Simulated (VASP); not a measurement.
# Ba15VO16 (a cell with a defect) in VASP: single point with PBE

Aim: the single point of Ba15VO16 (a cell with a defect) with PBE.

Program: VASP 6.6.1. These are calculated values, not measurements. Logs are shortened: lines on timing, memory, paths and dates and some standing lists are left out, and cuts for length are marked.

## (1) The cell of the first run

The cell holds a defect, 32 atoms: a = 9.654 Å, b = 9.654 Å, c = 9.654 Å, α = 109.47°, β = 109.47°, γ = 109.47°.

## (2) Single point, PBE, collinear spin, ferromagnetic start

Input file INCAR:

```
SYSTEM = Ba15VO16
  ALGO = Normal
  EDIFF = 1E-6
  ENCUT = 520
  GGA = PE
  ISIF = 2
  ISMEAR = 0
  ISPIN = 2
  KPAR = 2
  LASPH = .True.
  LCHARG = .True.
  LMAXMIX = 4
  LORBIT = 11
  LREAL = Auto
  LVHAR = .True.
  LWAVE = .False.
  MAGMOM = 2 0 0 0 0 0 0 0 0 0 0 0 0 0 0 0 0 0 0 0 0 0 0 0 0 0 0 0 0 0 0 0
  NBANDS = 156
  NELM = 150
  PREC = Accurate
  SIGMA = 0.01
```

Input file KPOINTS:

```
Automatic mesh
0
Gamma
  2 2 2
  0.5 0.5 0.5
```

Input file POSCAR:

```
Ba15VO16
1.0
    5.5739975724      5.5739975724      5.5739975724
   -5.5739975724      5.5739975724     -5.5739975724
   -5.5739975724     -5.5739975724      5.5739975724
V Ba O
1 15 16
Direct
    0.5000000000      0.7500000000      0.7500000000
    0.5000000000      0.5060184248     -0.0060184248
    0.7439815752      0.5060184248      0.7500000000
    0.5000000000      0.2500000000      0.2500000000
    0.7439815752      0.2379631504     -0.0060184248
    0.0000000000      0.2500000000      0.7500000000
    0.5000000000     -0.0060184248      0.5060184248
    0.7439815752     -0.0060184248      0.2379631504
   -0.0120368496     -0.0060184248     -0.0060184248
    0.2560184248     -0.0060184248      0.7500000000
    0.7439815752      0.7500000000      0.5060184248
    0.0000000000      0.7500000000      0.2500000000
    0.2560184248      0.7500000000     -0.0060184248
    0.0120368496      0.5060184248      0.5060184248
    0.2560184248      0.5060184248      0.2620368496
    0.2560184248      0.2620368496      0.5060184248
    0.5000000000     -0.0264593789     -0.0264593789
    0.5000000000      0.7500000000      0.2500000000
    0.7235406211      0.7500000000     -0.0264593789
    0.5000000000      0.5264593789      0.5264593789
    0.7500000000      0.5000000000      0.2500000000
    0.0000000000      0.5000000000      0.0000000000
    0.5000000000      0.2500000000      0.7500000000
    0.7500000000      0.2500000000      0.5000000000
    0.0000000000      0.2500000000      0.2500000000
    0.2500000000      0.2500000000      0.0000000000
    0.7235406211     -0.0264593789      0.7500000000
    0.0000000000      0.0000000000      0.5000000000
    0.2500000000      0.0000000000      0.2500000000
    0.0000000000      0.7500000000      0.7500000000
    0.2764593789      0.7500000000      0.5264593789
    0.2764593789      0.5264593789      0.7500000000
```

Potentials or basis: VASP PAW PBE potentials, release 64 (V_sv, Ba_sv, O).

Started as:

```
cat potpaw_PBE.64/V_sv/POTCAR potpaw_PBE.64/Ba_sv/POTCAR potpaw_PBE.64/O/POTCAR > POTCAR
mpirun -np 4 vasp_std > vasp.out
```

OUTCAR:

```text
SYSTEM = Ba15VO16
   EDIFF = 1E-6
   ENCUT = 520
   GGA = PE
   ISIF = 2
   ISMEAR = 0
   ISPIN = 2
   LASPH = .True.
   LORBIT = 11
   LREAL = Auto
   NELM = 150
   PREC = Accurate

 ion  position               nearest neighbor table
   1  0.500  0.750  0.750-
   2  0.500  0.506  0.994-  19 2.73  32 2.73  23 2.79  18 2.79  26 2.85  21 2.85   8 3.85   3 3.85
                            13 3.85  16 3.85   6 3.94  12 3.94   4 4.04  10 4.04  11 4.04  15 4.04
   3  0.744  0.506  0.750-  19 2.73  20 2.73  23 2.79  30 2.79  24 2.85  22 2.85  11 3.85  16 3.85
                             2 3.85   9 3.85  12 3.94   4 3.94   6 4.04  13 4.04   7 4.04  14 4.04
   4  0.500  0.250  0.250-  21 2.79  24 2.79  26 2.79  29 2.79  17 3.08  20 3.08   3 3.94  11 3.94
                            10 3.94  13 3.94   8 3.94   5 3.94  15 3.94  16 3.94   2 4.04   7 4.04
   5  0.744  0.238  0.994-  17 2.73  27 2.73  25 2.79  23 2.79  22 2.85  21 2.85   8 3.85   9 3.85
                             7 3.85  10 3.85   4 3.94   6 3.94  12 4.04  15 4.04  14 4.04   2 4.04
   6  0.000  0.250  0.750-  22 2.79  24 2.79  26 2.79  28 2.79  27 3.08  32 3.08   2 3.94  13 3.94
                            11 3.94   7 3.94   9 3.94   5 3.94  14 3.94  16 3.94  10 4.04   3 4.04
   7  0.500  0.994  0.506-  27 2.73  31 2.73  18 2.79  23 2.79  29 2.85  24 2.85  15 3.85  10 3.85
                            11 3.85   5 3.85   6 3.94  12 3.94   4 4.04  13 4.04   3 4.04   8 4.04
   8  0.744  0.994  0.238-  17 2.73  19 2.73  25 2.79  18 2.79  24 2.85  28 2.85   5 3.85   9 3.85
                             2 3.85  13 3.85  12 3.94   4 3.94   6 4.04  14 4.04  16 4.04   7 4.04
   9  0.988  0.994  0.994-  19 2.73  27 2.73  25 2.79  30 2.79  26 2.85  29 2.85   5 3.85   8 3.85
                             3 3.85  11 3.85   6 3.94  12 3.94   4 4.04  15 4.04  16 4.04  10 4.04
  10  0.256  0.994  0.750-  17 2.73  31 2.73  30 2.79  23 2.79  26 2.85  28 2.85  13 3.85  14 3.85
[... 15 lines left out ...]
  19  0.724  0.750  0.974-   8 2.73   9 2.73   2 2.73   3 2.73  12 3.08
  20  0.500  0.526  0.526-  15 2.73  16 2.73   3 2.73  11 2.73   4 3.08
  21  0.750  0.500  0.250-   4 2.79  12 2.79  11 2.85   2 2.85   5 2.85  14 2.85
  22  0.000  0.500  0.000-   6 2.79  12 2.79   3 2.85  13 2.85   5 2.85  15 2.85
  23  0.500  0.250  0.750-   2 2.79   3 2.79   7 2.79  10 2.79   5 2.79  16 2.79
  24  0.750  0.250  0.500-   4 2.79   6 2.79   3 2.85   7 2.85  14 2.85   8 2.85
  25  0.000  0.250  0.250-   5 2.79   9 2.79  14 2.79  16 2.79  15 2.79   8 2.79
  26  0.250  0.250  0.000-   4 2.79   6 2.79   2 2.85  10 2.85   9 2.85  15 2.85
  27  0.724  0.974  0.750-   5 2.73   9 2.73   7 2.73  11 2.73   6 3.08
  28  0.000  0.000  0.500-   6 2.79  12 2.79  11 2.85  10 2.85  16 2.85   8 2.85
  29  0.250  0.000  0.250-   4 2.79  12 2.79   7 2.85  13 2.85   9 2.85  16 2.85
  30  0.000  0.750  0.750-  11 2.79  13 2.79   3 2.79  10 2.79   9 2.79  14 2.79
  31  0.276  0.750  0.526-  14 2.73  15 2.73   7 2.73  10 2.73  12 3.08
  32  0.276  0.526  0.750-  14 2.73  16 2.73   2 2.73  13 2.73   6 3.08

  LATTYP: Found a body centered cubic cell.
 ALAT       =    11.1479951448

  Lattice vectors:

 A1 = (   5.5739975724,   5.5739975724,   5.5739975724)
 A2 = (  -5.5739975724,   5.5739975724,  -5.5739975724)
 A3 = (  -5.5739975724,  -5.5739975724,   5.5739975724)

Analysis of symmetry for initial positions (statically):
=====================================================================
 Subroutine PRICEL returns:
 Original cell was already a primitive cell.

 Routine SETGRP: Setting up the symmetry group for a
 body centered cubic supercell.

 Subroutine GETGRP returns: Found 48 space group operations
 (whereof  4 operations were pure point group operations)
 out of a pool of 48 trial point group operations.

The static configuration has the point symmetry C_2v.
 The point group associated with its full space group is O_h .

Analysis of symmetry for dynamics (positions and initial velocities):
=====================================================================
 Subroutine PRICEL returns:
 Original cell was already a primitive cell.

 Routine SETGRP: Setting up the symmetry group for a
 body centered cubic supercell.

 Subroutine GETGRP returns: Found 48 space group operations
 (whereof  4 operations were pure point group operations)
 out of a pool of 48 trial point group operations.

The dynamic configuration has the point symmetry C_2v.
 The point group associated with its full space group is O_h .

Analysis of structural, dynamic, and magnetic symmetry:
=====================================================================
 Subroutine PRICEL returns:
 Original cell was already a primitive cell.

 Routine SETGRP: Setting up the symmetry group for a
 body centered cubic supercell.

 Subroutine GETGRP returns: Found 48 space group operations
 (whereof  4 operations were pure point group operations)
 out of a pool of 48 trial point group operations.

The overall configuration has the point symmetry C_2v.
[... 136 lines left out ...]
   NELM   =    150;   NELMIN=  2; NELMDL= -5     # of ELM steps
   EDIFF  = 0.1E-05   stopping-criterion for ELM
   LREAL  =      T    real-space projection
   EDIFFG = 0.1E-04   stopping-criterion for IOM
   NSW    =      0    number of steps for IOM
   IBRION =     -1    ionic relax: 0-MD 1-quasi-New 2-CG
   NFREE  =      0    steps in history (QN), initial steepest desc. (CG)
   ISIF   =      2    stress and relaxation
   ISYM   =      2    0-nonsym 1-usesym 2-fastsym
   POTIM  = 0.5000    time-step for ionic-motion
   TEBEG  =    0.0;   TEEND  =   0.0 temperature during run
   PSTRESS=    0.0 pullay stress
   NELECT =     259.0000    total number of electrons
   NUPDOWN=      -1.0000    fix difference up-down
   EMIN   =  10.00;   EMAX   =-10.00  energy-range for DOS
   EFERMI =   0.00;   METHOD = LEGACY
   ISMEAR =     0;   SIGMA  =   0.01  broadening in eV -4-tet -1-fermi 0-gaus
   EFERMI_NEDOS =   21; number of points for ismear=-14 and -15
   IALGO  =     38    algorithm
   IMIX   =      4    mixing-type and parameters
     AMIX     =   0.40;   BMIX     =  1.00
     AMIX_MAG =   1.60;   BMIX_MAG =  1.00
  volume/ion in A,a.u.               =      21.65       146.09
  Fermi-wavevector in a.u.,A,eV,Ry     =   1.179382  2.228710 18.924927  1.390943
  Thomas-Fermi vector in A             =   2.315694
   LORBIT       =     11    0 simple, 1 ext, 2 COOP (PROOUT), +10 PAW based schemes
   GGA     = PE    functional components
   LHFCALC =     F    Hartree Fock is set to
   AEXX    =    0.0000 exact exchange contribution
   IVDW    =     0    specifies the selected vdW correction
   LEPSILON=     F    determine dielectric tensor
   LRPA    =     F    only Hartree local field effects (RPA)
 spin polarized calculation
 Gauss-broadening in eV      SIGMA  =   0.01
  energy-cutoff  :      520.00
  volume of cell :      692.72
 maximum number of plane-waves:     18720
   NGX = 35   NGY = 35   NGZ = 35

 number of electron     259.0000073 magnetization       3.0010441

 Free energy of the ion-electron system (eV)
  ---------------------------------------------------
  ext. energy  EPLUGINS =         0.00000000
  ---------------------------------------------------
  free energy    TOTEN  =      -192.00515402 eV

  energy without entropy =     -192.00515402  energy(sigma->0) =     -192.00515402

 E-fermi :   3.3892     XC(G=0):  -9.4863

 val. band max:        3.2558611093   @ k =   0.2500   0.2500   0.2500
 cond. band min:       4.0273187657   @ k =  -0.2500   0.2500   0.2500
 fundamental gap:      0.7714576564
 Fermi energy:         3.3892166615

 spin component 1

 k-point     1 :       0.2500    0.2500    0.2500
  band No.  band energies     occupation
      1     -61.5728      1.00000
      2     -35.4147      1.00000
      3     -35.4145      1.00000
      4     -35.4145      1.00000
      5     -24.5520      1.00000
      6     -24.5520      1.00000
[... 277 lines left out ...]
    140       5.3900      0.00000
    141       5.4214      0.00000
 Fermi energy:         3.3892166615

 spin component 2

 k-point     1 :       0.2500    0.2500    0.2500
  band No.  band energies     occupation
      1     -59.0585      1.00000
      2     -32.9255      1.00000
      3     -32.9255      1.00000
      4     -32.9254      1.00000
      5     -24.5497      1.00000
      6     -24.5497      1.00000
[... 277 lines left out ...]
    140       6.0609      0.00000
    141       6.1206      0.00000
 [bands above 141 left out]

------------------------ aborting loop because EDIFF is reached ----------------------------------------

  FORCE on cell =-STRESS in cart. coord.  units (eV):
  Direction    XX          YY          ZZ          XY          YZ          ZX
  --------------------------------------------------------------------------------------
  -------------------------------------------------------------------------------------
  Total       -5.3395230     -5.3395230     -5.3395230     -0.0000000     -0.0000000     -0.0000000
  in kB      -12.3495953    -12.3495953    -12.3495953     -0.0000000     -0.0000000     -0.0000000
  external PRESSURE =     -12.3495953 kB  Pullay stress =       0.0000000 kB

 VOLUME and BASIS-vectors are now :
 -----------------------------------------------------------------------------
  energy-cutoff  :      520.00
  volume of cell :      692.72
      direct lattice vectors                 reciprocal lattice vectors
     5.573997572  5.573997572  5.573997572     0.000000000  0.089702228  0.089702228
    -5.573997572  5.573997572 -5.573997572    -0.089702228  0.089702228  0.000000000
    -5.573997572 -5.573997572  5.573997572    -0.089702228  0.000000000  0.089702228

 POSITION                                       TOTAL-FORCE (eV/Angst)
 -----------------------------------------------------------------------------------
     -5.57400      2.78700      2.78700         0.000000      0.000000      0.000000
     -5.57400      0.06709      5.50690         0.000000     -0.053599      0.053599
     -2.85409      2.78700      5.50690         0.053599      0.000000      0.053599
      0.00000      2.78700      2.78700         0.000000      0.000000      0.000000
     -2.71991     -0.06709      8.36100        -0.053599      0.053599     -0.000000
     -5.57400     -2.78700      2.78700         0.000000      0.000000      0.000000
[... 24 lines left out ...]
     -5.57400      2.78700      0.29497         0.000000      0.000000      0.027726
     -5.57400      0.29497      2.78700        -0.000000      0.027726      0.000000
 -----------------------------------------------------------------------------------
    total drift:                               -0.000000     -0.000000      0.000000

  FREE ENERGIE OF THE ION-ELECTRON SYSTEM (eV)
  ---------------------------------------------------
  free  energy   TOTEN  =      -192.0051540236 eV

  energy  without entropy=     -192.0051540236  energy(sigma->0) =     -192.00515402

 total charge

# of ion       s       p       d       tot
------------------------------------------
    1        2.117   6.050   2.923  11.091
    2        2.015   5.622   0.328   7.966
    3        2.015   5.622   0.328   7.966
    4        2.011   5.614   0.305   7.930
    5        2.015   5.622   0.328   7.966
    6        2.011   5.614   0.305   7.930
[... 24 lines left out ...]
   31        1.557   3.361   0.000   4.918
   32        1.557   3.361   0.000   4.918
--------------------------------------------------
tot         57.256 144.155   7.776 209.187

 magnetization (x)

# of ion       s       p       d       tot
------------------------------------------
    1        0.020   0.014   2.494   2.527
    2        0.000  -0.000   0.005   0.005
    3        0.000  -0.000   0.005   0.005
    4       -0.000  -0.001   0.006   0.005
    5        0.000  -0.000   0.005   0.005
    6       -0.000  -0.001   0.006   0.005
[... 24 lines left out ...]
   31       -0.000  -0.010   0.000  -0.010
   32       -0.000  -0.010   0.000  -0.010
--------------------------------------------------
tot          0.020  -0.047   2.568   2.541
```

Run time: 7.7 min. Hardware: 4 MPI ranks of Intel Xeon Platinum 8175M at 2.50GHz (Skylake/Cascade Lake), shared host; peak memory 0.74 GiB.

Results:

```
Free energy                                           : -192.0052 eV
Pressure                                              : -1.2 GPa
Largest force                                         : 0.076 eV/Å
Band gap on the k mesh                                : 0.77 eV
Net moment                                            : 3.00 μB per cell
Site moments                                          : V +2.53; Ba +0.01; O -0.01, -0.00, +0.00 (each value once) μB
Valence electrons inside the program's atomic spheres : V 11.09; Ba 7.97, 7.93 (each value once); O 4.92, 4.93, 4.91 (each value once)
```

Forces in eV/Å, atoms in the order of the input:
```
V    0.000  0.000  0.000
Ba   0.000 -0.054  0.054
Ba   0.054  0.000  0.054
Ba   0.000  0.000  0.000
Ba  -0.054  0.054  0.000
Ba   0.000  0.000  0.000
Ba   0.000  0.054 -0.054
Ba  -0.054  0.000  0.054
Ba   0.000  0.054  0.054
Ba  -0.054  0.000 -0.054
Ba   0.054  0.054  0.000
Ba   0.000  0.000  0.000
Ba  -0.054 -0.054  0.000
Ba   0.000 -0.054 -0.054
Ba   0.054  0.000 -0.054
Ba   0.054 -0.054  0.000
O    0.028  0.000  0.000
O    0.000  0.000  0.000
O    0.000  0.000 -0.028
O   -0.028  0.000  0.000
O    0.000  0.000  0.000
O    0.000  0.000  0.000
O    0.000  0.000  0.000
O    0.000  0.000  0.000
O    0.000  0.000  0.000
O    0.000  0.000  0.000
O    0.000 -0.028  0.000
O    0.000  0.000  0.000
O    0.000  0.000  0.000
O    0.000  0.000  0.000
O    0.000  0.000  0.028
O    0.000  0.028  0.000
```

Caveat: spin-orbit coupling is left out, which moves the levels of the heavy elements.
